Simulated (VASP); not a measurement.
## ZnAu: energy above the fitted minimum against volume, fitted and tested on a withheld row

System: ZnAu, 1 Zn and 1 Au in the cell, space group Pm-3m. From the study “ZnAu: structure and properties in VASP”.

Method: Birch-Murnaghan fit, LDA; plane waves and PAW (VASP 6.6.1). Spin-orbit coupling is left out, and with elements this heavy it would split and shift bands near the Fermi level. The k-sampling is coarse for a metal, so the Fermi level, pressures and the shape of the cell carry errors. With an odd electron count and no spin the cell is a metal by construction. Modes at Γ alone can't show that the crystal is stable at other wave vectors. No search among competing phases was made, and a listed structure need not be the one stable at ambient conditions. All values are for a static lattice at zero temperature.

Results; the value marked ? is withheld:

```csv
volume (Å³/atom),energy above the fitted minimum (eV/atom)
13.978,0.03084
14.276,0.01341
14.573,?
14.87,0.00005
15.168,0.00220
15.465,0.00939
15.763,0.02089
```

**Question.** What energy above the fitted minimum should the row at volume = 14.573 Å³/atom hold? Fit a suitable law to the other rows.

**Law.** Energy against volume follows the Birch–Murnaghan form, which is a polynomial in the Eulerian strain: third order, a cubic in t = (V/14.87)^(−2/3) − 1. In symbols, E = c0 + c1 t + c2 t² + c3 t³, with energy above the fitted minimum in eV/atom.

**Fit.** Least squares on 6 rows gives c0 = 2.0471e-5, c1 = 0.0382175, c2 = 15.8866 and c3 = 13.9846.

```csv
volume (Å³/atom),t,computed,fit,computed − fit
13.978,0.042103,0.03084,0.030835,0.000005
14.276,0.02755,0.01341,0.013424,-0.000014
14.87,0,0.00005,0.000020,0.000030
15.168,-0.013141,0.00220,0.002230,-0.000030
15.465,-0.025817,0.00939,0.009382,0.000008
15.763,-0.038134,0.02089,0.020890,0.000000
```

The slope vanishes at t = -0.001205, so the minimum lies at V = 14.87 × (1 + t)^(−3/2) = 14.9 Å³/atom. There B = V d²E/dV² = (4/9)(1 + t)² (d²E/dt²) / V = 151 GPa.

**Prediction.** At volume = 14.573 Å³/atom, t = 0.013541, so the law predicts 0.003486 eV/atom. The computed value is 0.00351 eV/atom, 0.000024 above the prediction. The row lies between fitted rows, so this is an interpolation. The miss is 1.3 times the rms residual of the fit, 0.000019.

Wall times in the study that this comes from, which may hold more runs than are used here (VASP, LDA, ZnAu, 2 atoms, cutoff 400 eV), all on 2 MPI ranks of Intel Xeon 6975P-C (Granite Rapids), shared host:

| run | k-mesh | runs | wall time |
| --- | --- | --- | --- |
| cell relaxation | 6×6×6 | 2 | 3.8 to 5 s each |
| SCF | 6×6×6 | 7 | 1.8 to 2.8 s each |
| SCF and bands | 6×6×6 | 1 | 6.4 s |
| SCF and DOS | 9×9×9 | 1 | 4 s |
| DFPT phonons | 12×12×12 | 1 | 39 s |

[Lines on the potential files, build, host, timing and source positions are cut from VASP's logs without a mark.]

[Logs are printed without paths, hosts, clocks, repeated set-up lines and the standing remarks that a program may print on its own settings, such as how far it seeks lower states.]

[Hosts, paths, dates, database ids (printed as entryN), source tags and the programs' standing remarks are cut or masked in the printed files.]

[A measured line is paired with the nearest computed mode of its activity, which favours agreement.]

[In band tables of VASP the shares of atoms and orbitals are scaled to a sum of 1 inside the atoms' spheres.]
